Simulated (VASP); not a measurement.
A calculation with VASP 6.6.1 of SrCuO3 (native input, structure from a POSCAR):

Contents of INCAR:

```
ALGO     = Fast           # electronic algorithm
EDIFF    = 1E-6           # SCF threshold, eV
ENCUT    = 520            # plane-wave cutoff, eV
GGA      = CA             # functional
ISIF     = 2              # what is computed and relaxed
ISMEAR   = 0              # smearing method
LASPH    = True           # aspherical terms in the spheres
LCHARG   = True           # write CHGCAR
LELF     = True           # ELF
LREAL    = False          # projectors in reciprocal space
LVHAR    = True         
LWAVE    = False          # write WAVECAR
NBANDS   = 28             # bands
NELM     = 100            # most SCF steps
PREC     = Accurate       # precision mode
SIGMA    = 0.05           # smearing width, eV
```

The input KPOINTS:

```
k-points
0
Gamma
  7 7 7
```

File POSCAR:

```
SrCuO3
1.0
    3.8384010033      0.0000000000      0.0000000000
    0.0000000000      3.8384010033      0.0000000000
    0.0000000000      0.0000000000      3.8384010033
Sr Cu O
1 1 3
Direct
    0.5000000000      0.5000000000      0.5000000000
    0.0000000000      0.0000000000      0.0000000000
    0.0000000000      0.0000000000      0.5000000000
    0.0000000000      0.5000000000      0.0000000000
    0.5000000000      0.0000000000      0.0000000000
```

Potentials or basis: VASP PAW LDA potentials, release 64 (Sr_sv, Cu, O).

Launch:

```console
$ cat potpaw_LDA.64/Sr_sv/POTCAR potpaw_LDA.64/Cu/POTCAR potpaw_LDA.64/O/POTCAR > POTCAR
$ mpirun -np 1 vasp_std > vasp.out
```

The cell comes from a database or a generator and needn't be the stable form of this composition.

**Question.** Write the same calculation in another form: ASE script, Cartesian positions.

**Answer.** As run:

File run.py:

```python
from ase.calculators.vasp import Vasp
from ase.dft.bandgap import bandgap
from ase.io import read

atoms = read('SrCuO3.xyz')
calc = Vasp(
    directory='calc',
    xc='lda',
    pp='LDA',
    setups='recommended',
    prec='Accurate',
    encut=520,
    ediff=1e-07,
    ismear=0,
    sigma=0.05,
    lreal=False,
    lasph=True,
    nelm=80,
    algo='Normal',
    isif=2,
    lwave=False,
    lcharg=False,
    kpts=[7, 7, 7],
    gamma=True,
)
atoms.calc = calc

print('energy (eV):', atoms.get_potential_energy())
print('free energy (eV):', atoms.get_potential_energy(force_consistent=True))
print('forces (eV/A):')
print(atoms.get_forces())
print('stress (eV/A^3, Voigt):', atoms.get_stress())
print('Fermi level (eV):', calc.get_fermi_level())
gap, top, bottom = bandgap(calc)
print('band gap (eV):', gap, 'from (spin, k, band)', top, 'to', bottom)
```

File SrCuO3.xyz:

```xyz
5
Lattice="3.8384010033 0.0000000000 0.0000000000 0.0000000000 3.8384010033 0.0000000000 0.0000000000 0.0000000000 3.8384010033" Properties=species:S:1:pos:R:3 pbc="T T T"
Sr     1.9192005016      1.9192005016      1.9192005016
Cu     0.0000000000      0.0000000000      0.0000000000
O      0.0000000000      0.0000000000      1.9192005016
O      0.0000000000      1.9192005016      0.0000000000
O      1.9192005016      0.0000000000      0.0000000000
```

Potentials or basis: VASP PAW LDA potentials, release 64 (Sr_sv, Cu, O).

Launch:

```console
$ python run.py
```

Both were run:

|  | native input, structure from a POSCAR | ASE script, Cartesian positions |
| --- | --- | --- |
| Pressure | -6.6 GPa | -6.7 GPa |
| Band gap on the k mesh | none (metal or under the smearing width) | none (metal or under the smearing width) |

Keys that steer only the numerical path or the files written may differ.

Caveat: an odd number of electrons without spin polarisation forces a metal; a magnetic or distorted state may lie lower; the run has no spin polarisation; semilocal functionals often make such compounds metallic where correlation or magnetic order opens a gap, which also shifts bond lengths.

Of two timed runs behind this (LDA single point; inputs of 5 atoms), the shorter took 23 s of wall time and the longer 30 s, on one MPI rank of Intel Xeon 6975P-C (Granite Rapids). The hosts were shared with other jobs.
